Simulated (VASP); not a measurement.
# Ba3Cr2O8: magnetic orders, part 2 of 3

Wanted: the lowest of several collinear orders of Ba3Cr2O8. The start is a cell from a database of measured crystal structures.

VASP 6.6.1, plane waves and PAW; the level of theory is named at each step.

Still holding for the runs below: The magnetic state follows from one typed start and may not be the lowest.

So far: The starting structure; Magnetic order, start order ferro.

## 2. Magnetic order, start order ferro (continued)

Level of this step: PBE, DFT+U (Cr d 3.5 eV), spin-polarised, from parallel moments; plane waves and PAW (Ba_sv, Cr_pv, O) (VASP).

Valence density in the ac plane of the conventional cell at fractional y = 0.010, with atoms of Ba and Cr and O within 0.2 Å of it. It is the smooth field of the valence electrons, not physical close to the nuclei.

Values in units of 1e0 e/Å³, 24 rows by 16 columns, each cell a mean:
```
1.0 1.1 0.8 0.3 0.1 0.0 0.0 0.0 0.0 0.0 0.0 0.0 0.1 0.5 1.0 1.1
0.2 0.2 0.2 0.2 0.2 0.2 0.1 0.1 0.1 0.1 0.1 0.2 0.2 0.2 0.2 0.2
0.0 0.1 0.2 0.4 0.6 0.4 0.2 0.1 0.1 0.1 0.3 0.5 0.6 0.3 0.1 0.1
0.5 0.4 0.2 0.1 0.1 0.1 0.1 0.1 0.1 0.1 0.1 0.1 0.1 0.2 0.3 0.4
0.9 1.2 1.0 0.4 0.1 0.1 0.3 0.7 1.0 0.5 0.2 0.1 0.2 0.6 1.2 1.1
1.1 1.1 0.8 0.3 0.1 0.3 1.3 4.4 6.0 3.1 0.7 0.2 0.2 0.4 0.9 1.1
0.4 0.3 0.1 0.1 0.0 0.1 0.3 0.6 0.8 0.5 0.2 0.1 0.0 0.1 0.2 0.4
5.1 2.6 0.6 0.1 0.0 0.0 0.0 0.1 0.1 0.1 0.0 0.0 0.1 0.2 1.1 3.8
2.9 1.6 0.5 0.1 0.1 0.0 0.0 0.0 0.0 0.0 0.0 0.0 0.1 0.2 0.7 2.2
8.9 5.1 1.1 0.3 0.2 0.1 0.1 0.0 0.0 0.1 0.1 0.2 0.3 0.4 2.1 7.0
2.7 1.5 0.5 0.5 0.5 0.3 0.1 0.1 0.1 0.1 0.2 0.4 0.5 0.5 0.7 2.0
0.0 0.1 0.1 0.1 0.1 0.1 0.1 0.1 0.1 0.1 0.1 0.1 0.1 0.1 0.1 0.1
0.1 0.1 0.1 0.2 0.2 0.1 0.1 0.1 0.1 0.1 0.1 0.2 0.2 0.2 0.1 0.1
4.6 2.5 0.8 0.8 0.8 0.5 0.2 0.1 0.1 0.1 0.3 0.6 0.8 0.7 1.2 3.5
7.5 4.2 0.9 0.3 0.2 0.1 0.1 0.0 0.0 0.0 0.1 0.2 0.2 0.4 1.8 5.8
3.9 2.1 0.6 0.1 0.1 0.0 0.0 0.1 0.1 0.1 0.0 0.0 0.1 0.2 0.9 2.9
3.9 2.0 0.5 0.1 0.0 0.0 0.1 0.1 0.1 0.1 0.0 0.0 0.1 0.2 0.9 2.9
0.5 0.3 0.2 0.1 0.1 0.1 0.4 1.2 1.6 0.9 0.3 0.1 0.1 0.1 0.2 0.4
1.0 1.2 0.9 0.4 0.1 0.3 1.2 4.1 5.5 2.8 0.7 0.2 0.2 0.5 1.1 1.1
1.0 1.2 0.9 0.3 0.1 0.1 0.2 0.4 0.4 0.3 0.1 0.1 0.1 0.5 1.1 1.1
0.3 0.2 0.2 0.1 0.1 0.1 0.1 0.1 0.1 0.1 0.1 0.1 0.1 0.1 0.2 0.2
0.0 0.1 0.2 0.3 0.4 0.3 0.2 0.1 0.1 0.1 0.2 0.3 0.4 0.2 0.1 0.1
0.4 0.3 0.2 0.1 0.1 0.1 0.1 0.0 0.0 0.1 0.1 0.1 0.1 0.2 0.2 0.4
0.9 1.2 1.0 0.4 0.1 0.0 0.0 0.0 0.0 0.0 0.0 0.0 0.2 0.6 1.2 1.1
```
Columns run along a (5.7 Å), rows up along c (21.4 Å), edges of the conventional cell, whose origin can differ from the input's. Atoms in or near the plane, at fractional coordinates: Ba at (0.00, 0.00), Ba at (0.00, 0.21), Ba at (0.00, 0.79), Cr at (0.00, 0.41), Cr at (0.00, 0.59), O at (0.49, 0.23), O at (0.51, 0.77), O at (0.00, 0.33), O at (0.00, 0.67).

The largest moment at the end is 1.17 μB, and the moments of the cell sum to 2.00 μB.

## 3. Magnetic order, start order antiferro

This step: PBE, DFT+U (Cr d 3.5 eV), spin-polarised, from moments of both signs; plane waves and PAW (Ba_sv, Cr_pv, O) (VASP 6.6.1).

INCAR reads:

```
SYSTEM = Ba3Cr2O8
PREC = Normal
ENCUT = 480
EDIFF = 1E-06
NELM = 150
ISMEAR = -1
SIGMA = 0.05
LREAL = .FALSE.
ALGO = Normal
GGA = PE
NBANDS = 62
ISPIN = 2
MAGMOM = 0 0 0 3 -3 0 0 0 0 0 0 0 0
LDAU = .TRUE.
LDAUTYPE = 2
LDAUL = -1 2 -1
LDAUU = 0 3.5 0
LDAUJ = 0 0 0
LDAUPRINT = 1
LASPH = .TRUE.
LMAXMIX = 4
LORBIT = 11
LWAVE = .FALSE.
LCHARG = .TRUE.
KPAR = 4
AMIX = 0.2
BMIX = 1E-04
AMIX_MAG = 0.8
BMIX_MAG = 1E-04
```

POSCAR reads:

```
Ba3Cr2O8
1.0
    2.8725000000      1.6584386482      7.1294333333
   -2.8725000000      1.6584386482      7.1294333333
    0.0000000000     -3.3168772965      7.1294333333
Ba Cr O
3 2 8
Direct
    0.0000000000      0.0000000000      0.0000000000
    0.2059240000      0.2059240000      0.2059240000
    0.7940760000      0.7940760000      0.7940760000
    0.4070420000      0.4070420000      0.4070420000
    0.5929580000      0.5929580000      0.5929580000
    0.7270300000      0.2420700000      0.7270300000
    0.7270300000      0.7270300000      0.2420700000
    0.2420700000      0.7270300000      0.7270300000
    0.2729700000      0.7579300000      0.2729700000
    0.7579300000      0.2729700000      0.2729700000
    0.2729700000      0.2729700000      0.7579300000
    0.3287200000      0.3287200000      0.3287200000
    0.6712800000      0.6712800000      0.6712800000
```

KPOINTS reads:

```
Automatic mesh
0
Gamma
6 6 6
0 0 0
```

The projector-augmented-wave data sets are Ba_sv, Cr_pv and O (PBE family, release 64).

Run with:

```sh
> mpirun -np 4 vasp_std
```

Output:

```text
[... set-up lines as in an earlier step ...]
 entering main loop
       N       E                     dE             d eps       ncg     rms          rms(c)
DAV:   1     0.102674408891E+04    0.10267E+04   -0.51830E+04  8176   0.153E+03
DAV:   2    -0.936786482902E+01   -0.10361E+04   -0.10013E+04  9880   0.405E+02
DAV:   3    -0.111610661159E+03   -0.10224E+03   -0.10154E+03  9682   0.139E+02
DAV:   4    -0.115175855481E+03   -0.35652E+01   -0.35379E+01 11080   0.244E+01
DAV:   5    -0.115315965229E+03   -0.14011E+00   -0.13990E+00 12144   0.445E+00    0.635E+01
DAV:   6    -0.879773865725E+02    0.27339E+02   -0.10620E+02 11230   0.594E+01    0.200E+01
DAV:   7    -0.890753967789E+02   -0.10980E+01   -0.24455E+01 11000   0.212E+01    0.213E+01
DAV:   8    -0.888996740138E+02    0.17572E+00   -0.16845E+00 11128   0.850E+00    0.122E+01
DAV:   9    -0.892925448499E+02   -0.39287E+00   -0.14866E+00 10458   0.117E+01    0.759E+00
DAV:  10    -0.889070589121E+02    0.38549E+00   -0.44456E-01 10154   0.719E+00    0.117E+00
DAV:  11    -0.888970956051E+02    0.99633E-02   -0.55450E-02 10710   0.148E+00    0.433E-01
DAV:  12    -0.888985369361E+02   -0.14413E-02   -0.25438E-02 11130   0.826E-01    0.303E-01
DAV:  13    -0.888979033304E+02    0.63361E-03   -0.26667E-03 10836   0.364E-01    0.170E-01
DAV:  14    -0.888980457707E+02   -0.14244E-03   -0.18037E-03  9330   0.226E-01    0.705E-02
DAV:  15    -0.888980133014E+02    0.32469E-04   -0.22891E-04 10568   0.894E-02    0.587E-02
DAV:  16    -0.888980123049E+02    0.99656E-06   -0.64642E-05 10868   0.406E-02    0.332E-02
DAV:  17    -0.888980069559E+02    0.53490E-05   -0.42316E-05 10920   0.373E-02    0.964E-03
DAV:  18    -0.888980069607E+02   -0.47567E-08   -0.63256E-06  8836   0.134E-02
   1 F= -.88898007E+02 E0= -.88855935E+02  d E =-.841435E-01  mag=    -0.0000
```

Wall time 7.1 min (4 MPI ranks of AMD EPYC 7R43, shared host); peak memory 2.6 GiB; 28 min of CPU time.

OUTCAR, selected parts (step 3):

```text
The static configuration has the point symmetry D_3d.

 Found     32 irreducible k-points:

   NELECT =     102.0000    total number of electrons

atom =   4  type =  2  l = 2

 onsite density matrix

spin component  1

  0.5686  0.0000  0.0000 -0.1228 -0.0000
  0.0000  0.5993 -0.0000  0.0000 -0.1228
  0.0000 -0.0000  0.4712 -0.0000 -0.0000
 -0.1228  0.0000 -0.0000  0.5993 -0.0000
 -0.0000 -0.1228 -0.0000 -0.0000  0.5686

spin component  2

  0.3319 -0.0000 -0.0000  0.0957  0.0000
 -0.0000  0.2926 -0.0000 -0.0000  0.0957
 -0.0000 -0.0000  0.4218 -0.0000 -0.0000
  0.0957 -0.0000 -0.0000  0.2926  0.0000
  0.0000  0.0957 -0.0000  0.0000  0.3319

 occupancies and eigenvectors

  o =  0.2146  v =  0.0000  0.0000  0.0000  0.0000  0.0000  0.0000 -0.7749  0.0000 -0.0000  0.6321      0.0000  0.0000  0.0000  0.0000  0.0000  0.0000  0.0000  0.0000  0.0000  0.0000
  o =  0.2146  v =  0.0000  0.0000  0.0000  0.0000  0.0000  0.6321  0.0000  0.0000 -0.7749 -0.0000      0.0000  0.0000  0.0000  0.0000  0.0000  0.0000  0.0000  0.0000  0.0000  0.0000
  o =  0.4099  v =  0.0000  0.0000  0.0000  0.0000  0.0000 -0.7749  0.0000  0.0000 -0.6321 -0.0000      0.0000  0.0000  0.0000  0.0000  0.0000  0.0000  0.0000  0.0000  0.0000  0.0000
  o =  0.4099  v =  0.0000  0.0000  0.0000  0.0000  0.0000  0.0000 -0.6321 -0.0000 -0.0000 -0.7749      0.0000  0.0000  0.0000  0.0000  0.0000  0.0000  0.0000  0.0000  0.0000  0.0000
  o =  0.4218  v =  0.0000  0.0000  0.0000  0.0000  0.0000  0.0000 -0.0000  1.0000 -0.0000 -0.0000      0.0000  0.0000  0.0000  0.0000  0.0000  0.0000  0.0000  0.0000  0.0000  0.0000
  o =  0.4602  v = -0.7497  0.0000  0.0000 -0.6618 -0.0000  0.0000  0.0000  0.0000  0.0000  0.0000      0.0000  0.0000  0.0000  0.0000  0.0000  0.0000  0.0000  0.0000  0.0000  0.0000
  o =  0.4602  v =  0.0000 -0.6618 -0.0000 -0.0000 -0.7497  0.0000  0.0000  0.0000  0.0000  0.0000      0.0000  0.0000  0.0000  0.0000  0.0000  0.0000  0.0000  0.0000  0.0000  0.0000
  o =  0.4712  v =  0.0000 -0.0000  1.0000  0.0000 -0.0000  0.0000  0.0000  0.0000  0.0000  0.0000      0.0000  0.0000  0.0000  0.0000  0.0000  0.0000  0.0000  0.0000  0.0000  0.0000
  o =  0.7077  v =  0.0000  0.7497  0.0000  0.0000 -0.6618  0.0000  0.0000  0.0000  0.0000  0.0000      0.0000  0.0000  0.0000  0.0000  0.0000  0.0000  0.0000  0.0000  0.0000  0.0000
  o =  0.7077  v = -0.6618 -0.0000 -0.0000  0.7497  0.0000  0.0000  0.0000  0.0000  0.0000  0.0000      0.0000  0.0000  0.0000  0.0000  0.0000  0.0000  0.0000  0.0000  0.0000  0.0000

atom =   5  type =  2  l = 2

 onsite density matrix

spin component  1

  0.3319  0.0000 -0.0000  0.0957  0.0000
  0.0000  0.2926 -0.0000 -0.0000  0.0957
 -0.0000 -0.0000  0.4218 -0.0000 -0.0000
  0.0957 -0.0000 -0.0000  0.2926  0.0000
  0.0000  0.0957 -0.0000  0.0000  0.3319

spin component  2

  0.5686 -0.0000  0.0000 -0.1228 -0.0000
 -0.0000  0.5993 -0.0000  0.0000 -0.1228
  0.0000 -0.0000  0.4712  0.0000 -0.0000
 -0.1228  0.0000  0.0000  0.5993  0.0000
 -0.0000 -0.1228 -0.0000  0.0000  0.5686

 occupancies and eigenvectors

  o =  0.2146  v =  0.0000 -0.7749  0.0000 -0.0000  0.6321  0.0000  0.0000  0.0000  0.0000  0.0000      0.0000  0.0000  0.0000  0.0000  0.0000  0.0000  0.0000  0.0000  0.0000  0.0000
  o =  0.2146  v =  0.6321  0.0000 -0.0000 -0.7749 -0.0000  0.0000  0.0000  0.0000  0.0000  0.0000      0.0000  0.0000  0.0000  0.0000  0.0000  0.0000  0.0000  0.0000  0.0000  0.0000
  o =  0.4099  v =  0.7749  0.0000  0.0000  0.6321  0.0000  0.0000  0.0000  0.0000  0.0000  0.0000      0.0000  0.0000  0.0000  0.0000  0.0000  0.0000  0.0000  0.0000  0.0000  0.0000
  o =  0.4099  v = -0.0000  0.6321  0.0000 -0.0000  0.7749  0.0000  0.0000  0.0000  0.0000  0.0000      0.0000  0.0000  0.0000  0.0000  0.0000  0.0000  0.0000  0.0000  0.0000  0.0000
  o =  0.4218  v = -0.0000 -0.0000  1.0000 -0.0000 -0.0000  0.0000  0.0000  0.0000  0.0000  0.0000      0.0000  0.0000  0.0000  0.0000  0.0000  0.0000  0.0000  0.0000  0.0000  0.0000
  o =  0.4602  v =  0.0000  0.0000  0.0000  0.0000  0.0000 -0.7497 -0.0000  0.0000 -0.6618 -0.0000      0.0000  0.0000  0.0000  0.0000  0.0000  0.0000  0.0000  0.0000  0.0000  0.0000
  o =  0.4602  v =  0.0000  0.0000  0.0000  0.0000  0.0000  0.0000 -0.6618 -0.0000  0.0000 -0.7497      0.0000  0.0000  0.0000  0.0000  0.0000  0.0000  0.0000  0.0000  0.0000  0.0000
  o =  0.4712  v =  0.0000  0.0000  0.0000  0.0000  0.0000  0.0000 -0.0000  1.0000  0.0000 -0.0000      0.0000  0.0000  0.0000  0.0000  0.0000  0.0000  0.0000  0.0000  0.0000  0.0000
  o =  0.7077  v =  0.0000  0.0000  0.0000  0.0000  0.0000  0.0000  0.7497  0.0000 -0.0000 -0.6618      0.0000  0.0000  0.0000  0.0000  0.0000  0.0000  0.0000  0.0000  0.0000  0.0000
  o =  0.7077  v =  0.0000  0.0000  0.0000  0.0000  0.0000  0.6618 -0.0000  0.0000 -0.7497 -0.0000      0.0000  0.0000  0.0000  0.0000  0.0000  0.0000  0.0000  0.0000  0.0000  0.0000

 E-fermi :   3.5310

 spin component 1
 k-point     1 :       0.0000    0.0000    0.0000
  band No.  band energies     occupation
    ...
     48       0.9924      1.00000
     49       1.0293      1.00000
     50       1.2318      1.00000
     51       3.5208      0.55064
     52       3.5208      0.55064
     53       5.7959      0.00000
     54       5.7959      0.00000
     55       5.9293      0.00000
     56       6.0468      0.00000
     57       6.0468      0.00000
    ...

 k-point     2 :       0.1667    0.0000   -0.0000
  band No.  band energies     occupation
    ...
     47       0.9740      1.00000
     48       1.0006      1.00000
     49       1.0304      1.00000
     50       1.1428      1.00000
     51       3.4887      0.69959
     52       3.5744      0.29584
     53       5.7422      0.00000
     54       5.8445      0.00000
     55       5.8744      0.00000
     56       5.9600      0.00000
    ...

 k-point     3 :       0.3333    0.0000    0.0000
  band No.  band energies     occupation
    ...
     47       0.8752      1.00000
     48       0.9903      1.00000
     49       1.0790      1.00000
     50       1.1149      1.00000
     51       3.4263      0.89033
     52       3.6691      0.05944
     53       5.5616      0.00000
     54       5.7439      0.00000
     55       5.8197      0.00000
     56       5.9095      0.00000
    ...

 k-point     4 :       0.5000    0.0000    0.0000
  band No.  band energies     occupation
    ...
     47       0.8497      1.00000
     48       0.9924      1.00000
     49       1.1232      1.00000
     50       1.1245      1.00000
     51       3.3962      0.93678
     52       3.7128      0.02568
     53       5.4420      0.00000
     54       5.7473      0.00000
     55       5.7735      0.00000
     56       5.8659      0.00000
    ...

  Total        5.0852444      5.0852444      7.1578278     -0.0000000     -0.0000000      0.0000000
  in kB       39.9812810     39.9812810     56.2763755     -0.0000000     -0.0000000      0.0000000
  external PRESSURE =      45.4129792 kB  Pullay stress =       0.0000000 kB

 POSITION                                       TOTAL-FORCE (eV/Angst)
 -----------------------------------------------------------------------------------
      0.00000      0.00000      0.00000        -0.000000     -0.000000     -0.000000
      0.00000     -0.00000      4.40436        -0.000000      0.000000     -0.008790
      0.00000     -0.00000     16.98394        -0.000000     -0.000000      0.008790
      0.00000     -0.00000      8.70594        -0.000000     -0.000000      0.458818
      0.00000     -0.00000     12.68236        -0.000000      0.000000     -0.458818
      1.39305     -0.80428     12.09245         0.347762     -0.200781     -0.144774
      0.00000      1.60855     12.09245        -0.000000      0.401561     -0.144774
     -1.39305     -0.80428     12.09245        -0.347762     -0.200781     -0.144774
     -1.39305      0.80428      9.29585        -0.347762      0.200781      0.144774
      1.39305      0.80428      9.29585         0.347762      0.200781      0.144774
      0.00000     -1.60855      9.29585        -0.000000     -0.401561      0.144774
      0.00000     -0.00000      7.03076        -0.000000      0.000000     -0.884669
      0.00000     -0.00000     14.35754        -0.000000     -0.000000      0.884669
 -----------------------------------------------------------------------------------
    total drift:                               -0.000000     -0.000000      0.000000

  FREE ENERGIE OF THE ION-ELECTRON SYSTEM (eV)
  ---------------------------------------------------
  free  energy   TOTEN  =       -88.8980069607 eV

  energy  without entropy=      -88.8138634907  energy(sigma->0) =      -88.85593523

 total charge
# of ion       s       p       d       tot
------------------------------------------
    1        1.996   5.634   0.242   7.873
    2        2.000   5.635   0.267   7.902
    3        2.000   5.635   0.267   7.902
    4        0.514   6.614   4.421  11.549
    5        0.514   6.614   4.421  11.549
    6        1.582   3.427   0.000   5.009
    7        1.582   3.427   0.000   5.009
    8        1.582   3.427   0.000   5.009
    9        1.582   3.427   0.000   5.009
   10        1.582   3.427   0.000   5.009
   11        1.582   3.427   0.000   5.009
   12        1.586   3.416   0.000   5.002
   13        1.586   3.416   0.000   5.002
--------------------------------------------------
tot         19.686  57.526   9.618  86.830

 magnetization (x)
# of ion       s       p       d       tot
------------------------------------------
    1        0.000   0.000   0.000   0.000
    2       -0.001   0.001   0.001   0.001
    3        0.001  -0.001  -0.001  -0.001
    4        0.007   0.008   1.136   1.151
    5       -0.007  -0.008  -1.136  -1.151
    6        0.001   0.040   0.000   0.041
    7        0.001   0.040   0.000   0.041
    8        0.001   0.040   0.000   0.041
    9       -0.001  -0.040   0.000  -0.041
   10       -0.001  -0.040   0.000  -0.041
   11       -0.001  -0.040   0.000  -0.041
   12       -0.001  -0.049   0.000  -0.050
   13        0.001   0.049   0.000   0.050
--------------------------------------------------
tot          0.000   0.000   0.000   0.000

[... 8 parts as in an earlier step ...]

[... 4 further parts left out ...]
```

This step gave:

```yaml
free_energy_toten: -88.8980 eV
energy_at_zero_smearing: -88.8559 eV
fermi_energy: 3.531 eV
```

[end of part 2 of 3]

[Lines on the potential files, build, host, timing and source positions are cut from VASP's logs without a mark.]

[Logs are printed without paths, hosts, clocks, repeated set-up lines and the standing remarks that a program may print on its own settings, such as how far it seeks lower states.]

[Hosts, paths, dates, database ids (printed as entryN), source tags and the programs' standing remarks are cut or masked in the printed files.]

[Runs that stopped without an error message from VASP are left out.]

[In band tables of VASP the shares of atoms and orbitals are scaled to a sum of 1 inside the atoms' spheres.]
